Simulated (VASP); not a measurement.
# SrB6 (Pm-3m) in VASP: single point with PBEsol

Aim: the single point of SrB6 with PBEsol.

Program: VASP 6.6.1. These are calculated values, not measurements. Logs are shortened: lines on timing, memory, paths and dates and some standing lists are left out, and cuts for length are marked.

## Step 1: The cell of the first run

Symmetry: Pm-3m, No. 221, cubic system. Conventional cell: a = 4.173 Å, b = 4.173 Å, c = 4.173 Å, α = 90.00°, β = 90.00°, γ = 90.00°. Within 4.0 Å of Sr (site symmetry m-3m) lie 24 B at 3.07 Å. B (site symmetry 4mm) has 5 B at 1.69 to 1.75 Å within 2.3 Å.

## Step 2: Single point, PBEsol

Contents of POSCAR:

```
SrB6
1.0
    4.1728168355      0.0000000000      0.0000000000
    0.0000000000      4.1728168355      0.0000000000
    0.0000000000      0.0000000000      4.1728168355
Sr B
1 6
Direct
    0.0000000000      0.0000000000      0.0000000000
    0.5000000000      0.5000000000      0.2028436445
    0.5000000000      0.5000000000      0.7971563555
    0.2028436445      0.5000000000      0.5000000000
    0.7971563555      0.5000000000      0.5000000000
    0.5000000000      0.2028436445      0.5000000000
    0.5000000000      0.7971563555      0.5000000000
```

Contents of INCAR.step1:

```
SYSTEM = SrB6
  PREC = Accurate
  ENCUT = 520
  EDIFF = 1E-6
  ISMEAR = 0
  SIGMA = 0.01
  LREAL = .False.
  LASPH = .True.
  NELM = 60
  ALGO = Normal
  ISIF = 2
  LWAVE = .False.
  LCHARG = .True.
  GGA = PS
  NBANDS = 23
```

Contents of KPOINTS.step1:

```
regular mesh
0
Gamma
  8 8 8
  0 0 0
```

Contents of INCAR.step2:

```
SYSTEM = SrB6
  PREC = Accurate
  ENCUT = 520
  EDIFF = 1E-6
  ISMEAR = -5
  SIGMA = 0.01
  LREAL = .False.
  LASPH = .True.
  NELM = 60
  ALGO = Normal
  ISIF = 2
  LWAVE = .False.
  LCHARG = .False.
  GGA = PS
  LORBIT = 11
  NBANDS = 23
  NEDOS = 2001
  ICHARG = 11
```

Contents of KPOINTS.step2:

```
regular mesh
0
Gamma
  12 12 12
  0 0 0
```

Potentials or basis: VASP PAW PBE potentials, release 64 (Sr_sv, B).

Launch:

```
cat potpaw_PBE.64/Sr_sv/POTCAR potpaw_PBE.64/B/POTCAR > POTCAR
cp INCAR.step1 INCAR
cp KPOINTS.step1 KPOINTS
mpirun -np 1 vasp_std > vasp.out
cp INCAR.step2 INCAR
cp KPOINTS.step2 KPOINTS
mpirun -np 1 vasp_std > vasp.out
```

OUTCAR:

```text
SYSTEM = SrB6
   PREC = Accurate
   ENCUT = 520
   EDIFF = 1E-6
   ISMEAR = -5
   LREAL = .False.
   LASPH = .True.
   NELM = 60
   ISIF = 2
   GGA = PS
   LORBIT = 11
   ICHARG = 11

 ion  position               nearest neighbor table
   1  0.000  0.000  0.000-   2 3.07   3 3.07   2 3.07   3 3.07   2 3.07   3 3.07   2 3.07   3 3.07
                             6 3.07   7 3.07   4 3.07   5 3.07   4 3.07   5 3.07   4 3.07   5 3.07
   2  0.500  0.500  0.203-   3 1.69   4 1.75   5 1.75   6 1.75   7 1.75   1 3.07   1 3.07   1 3.07
                             1 3.07
   3  0.500  0.500  0.797-   2 1.69   4 1.75   5 1.75   6 1.75   7 1.75   1 3.07   1 3.07   1 3.07
                             1 3.07
   4  0.203  0.500  0.500-   5 1.69   3 1.75   2 1.75   6 1.75   7 1.75   1 3.07   1 3.07   1 3.07
                             1 3.07
   5  0.797  0.500  0.500-   4 1.69   3 1.75   2 1.75   6 1.75   7 1.75   1 3.07   1 3.07   1 3.07
                             1 3.07
   6  0.500  0.203  0.500-   7 1.69   3 1.75   4 1.75   5 1.75   2 1.75   1 3.07   1 3.07   1 3.07
                             1 3.07
   7  0.500  0.797  0.500-   6 1.69   3 1.75   4 1.75   5 1.75   2 1.75   1 3.07   1 3.07   1 3.07
                             1 3.07

  LATTYP: Found a simple cubic cell.
 ALAT       =     4.1728168355

  Lattice vectors:

 A1 = (   4.1728168355,   0.0000000000,   0.0000000000)
 A2 = (   0.0000000000,   4.1728168355,   0.0000000000)
 A3 = (   0.0000000000,   0.0000000000,   4.1728168355)

Analysis of symmetry for initial positions (statically):
=====================================================================
 Subroutine PRICEL returns:
 Original cell was already a primitive cell.

 Routine SETGRP: Setting up the symmetry group for a
 simple cubic supercell.

 Subroutine GETGRP returns: Found 48 space group operations
 (whereof 48 operations were pure point group operations)
 out of a pool of 48 trial point group operations.

The static configuration has the point symmetry O_h .

Analysis of symmetry for dynamics (positions and initial velocities):
=====================================================================
 Subroutine PRICEL returns:
 Original cell was already a primitive cell.

 Routine SETGRP: Setting up the symmetry group for a
 simple cubic supercell.

 Subroutine GETGRP returns: Found 48 space group operations
 (whereof 48 operations were pure point group operations)
 out of a pool of 48 trial point group operations.

The dynamic configuration has the point symmetry O_h .

 Subroutine INISYM returns: Found 48 space group operations
 (whereof 48 operations are pure point group operations),
 and found     1 'primitive' translations

----------------------------------------------------------------------------------------

                                     Primitive cell

  volume of cell :      72.6588

  direct lattice vectors                    reciprocal lattice vectors
     4.172816835  0.000000000  0.000000000     0.239646272  0.000000000  0.000000000
     0.000000000  4.172816835  0.000000000     0.000000000  0.239646272  0.000000000
     0.000000000  0.000000000  4.172816835     0.000000000  0.000000000  0.239646272

  length of vectors
     4.172816835  4.172816835  4.172816835     0.239646272  0.239646272  0.239646272

  position of ions in fractional coordinates (direct lattice)
     0.000000000  0.000000000  0.000000000
     0.500000000  0.500000000  0.202843644
     0.500000000  0.500000000  0.797156356
     0.202843644  0.500000000  0.500000000
     0.797156356  0.500000000  0.500000000
     0.500000000  0.202843644  0.500000000
     0.500000000  0.797156356  0.500000000

  ion indices of the primitive-cell ions
   primitive index   ion index
                 1           1
                 2           2
                 3           3
                 4           4
                 5           5
                 6           6
                 7           7

----------------------------------------------------------------------------------------

 KPOINTS: regular mesh

Automatic generation of k-mesh.
 Grid dimensions read from file:
 generate k-points for:   12   12   12

 Generating k-lattice:

  Cartesian coordinates                     Fractional coordinates (reciprocal lattice)
     0.019970523  0.000000000  0.000000000     0.083333333  0.000000000  0.000000000
     0.000000000  0.019970523  0.000000000     0.000000000  0.083333333  0.000000000
     0.000000000  0.000000000  0.019970523     0.000000000  0.000000000  0.083333333

  Length of vectors
     0.019970523  0.019970523  0.019970523

  Shift w.r.t. Gamma in fractional coordinates (k-lattice)
     0.000000000  0.000000000  0.000000000

 TETIRR: Found    854 inequivalent tetrahedra from    10368

 Subroutine IBZKPT returns following result:
 ===========================================

 Found     84 irreducible k-points:

 Following reciprocal coordinates:
            Coordinates               Weight
  0.000000  0.000000  0.000000      1.000000
  0.083333  0.000000  0.000000      6.000000
  0.166667  0.000000  0.000000      6.000000
  0.250000  0.000000  0.000000      6.000000
  0.333333  0.000000  0.000000      6.000000
  0.416667  0.000000  0.000000      6.000000
[... 16 lines left out ...]
  0.333333  0.333333  0.000000     12.000000
  0.416667  0.333333  0.000000     24.000000
 [... further k-points ...]
   k-points           NKPTS =     84   k-points in BZ     NKDIM =     84   number of bands    NBANDS=     23
   number of dos      NEDOS =   2001   number of ions     NIONS =      7
   total plane-waves  NPLWV =  32768
   dimension x,y,z NGX =    32 NGY =   32 NGZ =   32
   dimension x,y,z NGXF=    64 NGYF=   64 NGZF=   64
   ions per type =               1   6
   NGX,Y,Z   is equivalent  to a cutoff of  12.75, 12.75, 12.75 a.u.
   NGXF,Y,Z  is equivalent  to a cutoff of  25.50, 25.50, 25.50 a.u.
 SYSTEM =  SrB6
   PREC   = accura    normal or accurate (medium, high low for compatibility)
   ISTART =      0    job   : 0-new  1-cont  2-samecut
   ICHARG =     11    charge: 1-file 2-atom 10-const
   ISPIN  =      1    spin polarized calculation?
   LNONCOLLINEAR =      F non collinear calculations
   LSORBIT =      F    spin-orbit coupling
   LASPH  =      T    aspherical Exc in radial PAW
   ENCUT  =  520.0 eV  38.22 Ry    6.18 a.u.   7.76  7.76  7.76*2*pi/ulx,y,z
   NELM   =     60;   NELMIN=  2; NELMDL=  0     # of ELM steps
   EDIFF  = 0.1E-05   stopping-criterion for ELM
   LREAL  =      F    real-space projection
   EDIFFG = 0.1E-04   stopping-criterion for IOM
   NSW    =      0    number of steps for IOM
   IBRION =     -1    ionic relax: 0-MD 1-quasi-New 2-CG
   NFREE  =      0    steps in history (QN), initial steepest desc. (CG)
   ISIF   =      2    stress and relaxation
   ISYM   =      2    0-nonsym 1-usesym 2-fastsym
   POTIM  = 0.5000    time-step for ionic-motion
   TEBEG  =    0.0;   TEEND  =   0.0 temperature during run
   PSTRESS=    0.0 pullay stress
   NELECT =      28.0000    total number of electrons
   NUPDOWN=      -1.0000    fix difference up-down
   EMIN   =  10.00;   EMAX   =-10.00  energy-range for DOS
   EFERMI =   0.00;   METHOD = LEGACY
   ISMEAR =    -5;   SIGMA  =   0.01  broadening in eV -4-tet -1-fermi 0-gaus
   EFERMI_NEDOS =   21; number of points for ismear=-14 and -15
   IALGO  =     38    algorithm
   IMIX   =      4    mixing-type and parameters
     AMIX     =   0.40;   BMIX     =  1.00
     AMIX_MAG =   1.60;   BMIX_MAG =  1.00
  volume/ion in A,a.u.               =      10.38        70.05
  Fermi-wavevector in a.u.,A,eV,Ry     =   1.191328  2.251284 19.310252  1.419264
  Thomas-Fermi vector in A             =   2.327393
   LORBIT       =     11    0 simple, 1 ext, 2 COOP (PROOUT), +10 PAW based schemes
   GGA     = PS    functional components
   LHFCALC =     F    Hartree Fock is set to
   AEXX    =    0.0000 exact exchange contribution
   IVDW    =     0    specifies the selected vdW correction
   LEPSILON=     F    determine dielectric tensor
   LRPA    =     F    only Hartree local field effects (RPA)
 non-spin polarized calculation
 Fermi weights with tetrahedron method with Bloechl corrections
  energy-cutoff  :      520.00
  volume of cell :       72.66
 maximum number of plane-waves:      1980
 NGX is ok and might be reduce to    32

 number of electron      28.0000001 magnetization

 Free energy of the ion-electron system (eV)
  ---------------------------------------------------
  ext. energy  EPLUGINS =         0.00000000
  ---------------------------------------------------
  free energy    TOTEN  =       -47.18041389 eV

  energy without entropy =      -47.18041389  energy(sigma->0) =      -47.18041389

 E-fermi :   4.3729     XC(G=0): -10.8612

 val. band max:        4.3640996171   @ k =   0.3333   0.0000   0.0000
 cond. band min:       4.4410657393   @ k =   0.4167   0.0000   0.0000
 fundamental gap:      0.0769661222
 Fermi energy:         4.3728951340

 k-point     1 :       0.0000    0.0000    0.0000
  band No.  band energies     occupation
      1     -30.1217      2.00000
      2     -12.1918      2.00000
      3     -12.1918      2.00000
      4     -12.1918      2.00000
      5      -9.8211      2.00000
      6      -2.2266      2.00000
[... 15 lines left out ...]
     22      10.9688      0.00000
     23      11.2060      0.00000

 k-point     2 :       0.0833    0.0000    0.0000
  band No.  band energies     occupation
      1     -30.1211      2.00000
      2     -12.2171      2.00000
      3     -12.1895      2.00000
      4     -12.1895      2.00000
      5      -9.7831      2.00000
      6      -2.6820      2.00000
[... 15 lines left out ...]
     22      10.8468      0.00000
     23      10.8556      0.00000

 k-point     3 :       0.1667    0.0000    0.0000
  band No.  band energies     occupation
      1     -30.1195      2.00000
      2     -12.2834      2.00000
      3     -12.1831      2.00000
      4     -12.1831      2.00000
      5      -9.6793      2.00000
      6      -3.3303      2.00000
[... 15 lines left out ...]
     22      10.4729      0.00000
     23      10.5615      0.00000

 k-point     4 :       0.2500    0.0000    0.0000
  band No.  band energies     occupation
      1     -30.1174      2.00000
      2     -12.3684      2.00000
      3     -12.1744      2.00000
      4     -12.1744      2.00000
      5      -9.5364      2.00000
      6      -3.9222      2.00000
[... 15 lines left out ...]
     22      10.7020      0.00000
     23      10.9339      0.00000

 k-point     5 :       0.3333    0.0000    0.0000
  band No.  band energies     occupation
      1     -30.1152      2.00000
      2     -12.4483      2.00000
      3     -12.1656      2.00000
      4     -12.1656      2.00000
      5      -9.3893      2.00000
      6      -4.3942      2.00000
[... 434 lines left out ...]
 k-point    22 :       0.5000    0.2500    0.0000
  band No.  band energies     occupation
      1     -30.1088      2.00000
      2     -12.4589      2.00000
      3     -12.2766      2.00000
      4     -12.1422      2.00000
      5      -9.2451      2.00000
      6      -4.4014      2.00000
[... 15 lines left out ...]
     22      12.2902      0.00000
     23      12.4336      0.00000

 k-point    23 :       0.3333    0.3333    0.0000
  band No.  band energies     occupation
      1     -30.1089      2.00000
      2     -12.3854      2.00000
      3     -12.3413      2.00000
      4     -12.1426      2.00000
      5      -9.2852      2.00000
      6      -3.9999      2.00000
[... 15 lines left out ...]
     22      12.2967      0.00000
     23      12.4865      0.00000

 k-point    24 :       0.4167    0.3333    0.0000
  band No.  band energies     occupation
      1     -30.1073      2.00000
      2     -12.4111      2.00000
      3     -12.3398      2.00000
      4     -12.1369      2.00000
      5      -9.2606      2.00000
      6      -4.0989      2.00000
[... 15 lines left out ...]
     22      12.5723      0.00000
     23      12.9363      0.00000

 [... further k-points ...]

------------------------ aborting loop because EDIFF is reached ----------------------------------------

  FORCE on cell =-STRESS in cart. coord.  units (eV):
  Direction    XX          YY          ZZ          XY          YZ          ZX
  --------------------------------------------------------------------------------------
  -------------------------------------------------------------------------------------
  Total        0.1854536      0.1854536      0.1854536      0.0000000      0.0000000     -0.0000000
  in kB        4.0893832      4.0893832      4.0893832      0.0000000      0.0000000     -0.0000000
  external PRESSURE =       4.0893832 kB  Pullay stress =       0.0000000 kB

 VOLUME and BASIS-vectors are now :
 -----------------------------------------------------------------------------
  energy-cutoff  :      520.00
  volume of cell :       72.66
      direct lattice vectors                 reciprocal lattice vectors
     4.172816835  0.000000000  0.000000000     0.239646272  0.000000000  0.000000000
     0.000000000  4.172816835  0.000000000     0.000000000  0.239646272  0.000000000
     0.000000000  0.000000000  4.172816835     0.000000000  0.000000000  0.239646272

 POSITION                                       TOTAL-FORCE (eV/Angst)
 -----------------------------------------------------------------------------------
      0.00000      0.00000      0.00000        -0.000000     -0.000000     -0.000000
      2.08641      2.08641      0.84643        -0.000000     -0.000000     -0.023836
      2.08641      2.08641      3.32639        -0.000000     -0.000000      0.023836
      0.84643      2.08641      2.08641        -0.023836     -0.000000     -0.000000
      3.32639      2.08641      2.08641         0.023836     -0.000000     -0.000000
      2.08641      0.84643      2.08641        -0.000000     -0.023836     -0.000000
      2.08641      3.32639      2.08641        -0.000000      0.023836     -0.000000
 -----------------------------------------------------------------------------------
    total drift:                                0.000000     -0.000000     -0.000000

  FREE ENERGIE OF THE ION-ELECTRON SYSTEM (eV)
  ---------------------------------------------------
  free  energy   TOTEN  =       -47.1804138875 eV

  energy  without entropy=      -47.1804138875  energy(sigma->0) =      -47.18041389

 total charge

# of ion       s       p       d       tot
------------------------------------------
    1        1.997   5.756   0.225   7.977
    2        0.694   1.354   0.000   2.048
    3        0.694   1.354   0.000   2.048
    4        0.694   1.354   0.000   2.048
    5        0.694   1.354   0.000   2.048
    6        0.694   1.354   0.000   2.048
    7        0.694   1.354   0.000   2.048
--------------------------------------------------
tot          6.158  13.881   0.225  20.264
```

Run time: 2.2 min. Hardware: 1 thread of Intel Xeon 8259CL, shared host; peak memory 0.25 GiB.

What came out:

* Valence electrons inside the program's atomic spheres: Sr 7.98; B 2.05

Caveat: the PAW data sets were made with another functional, which shifts forces and pressure a little.
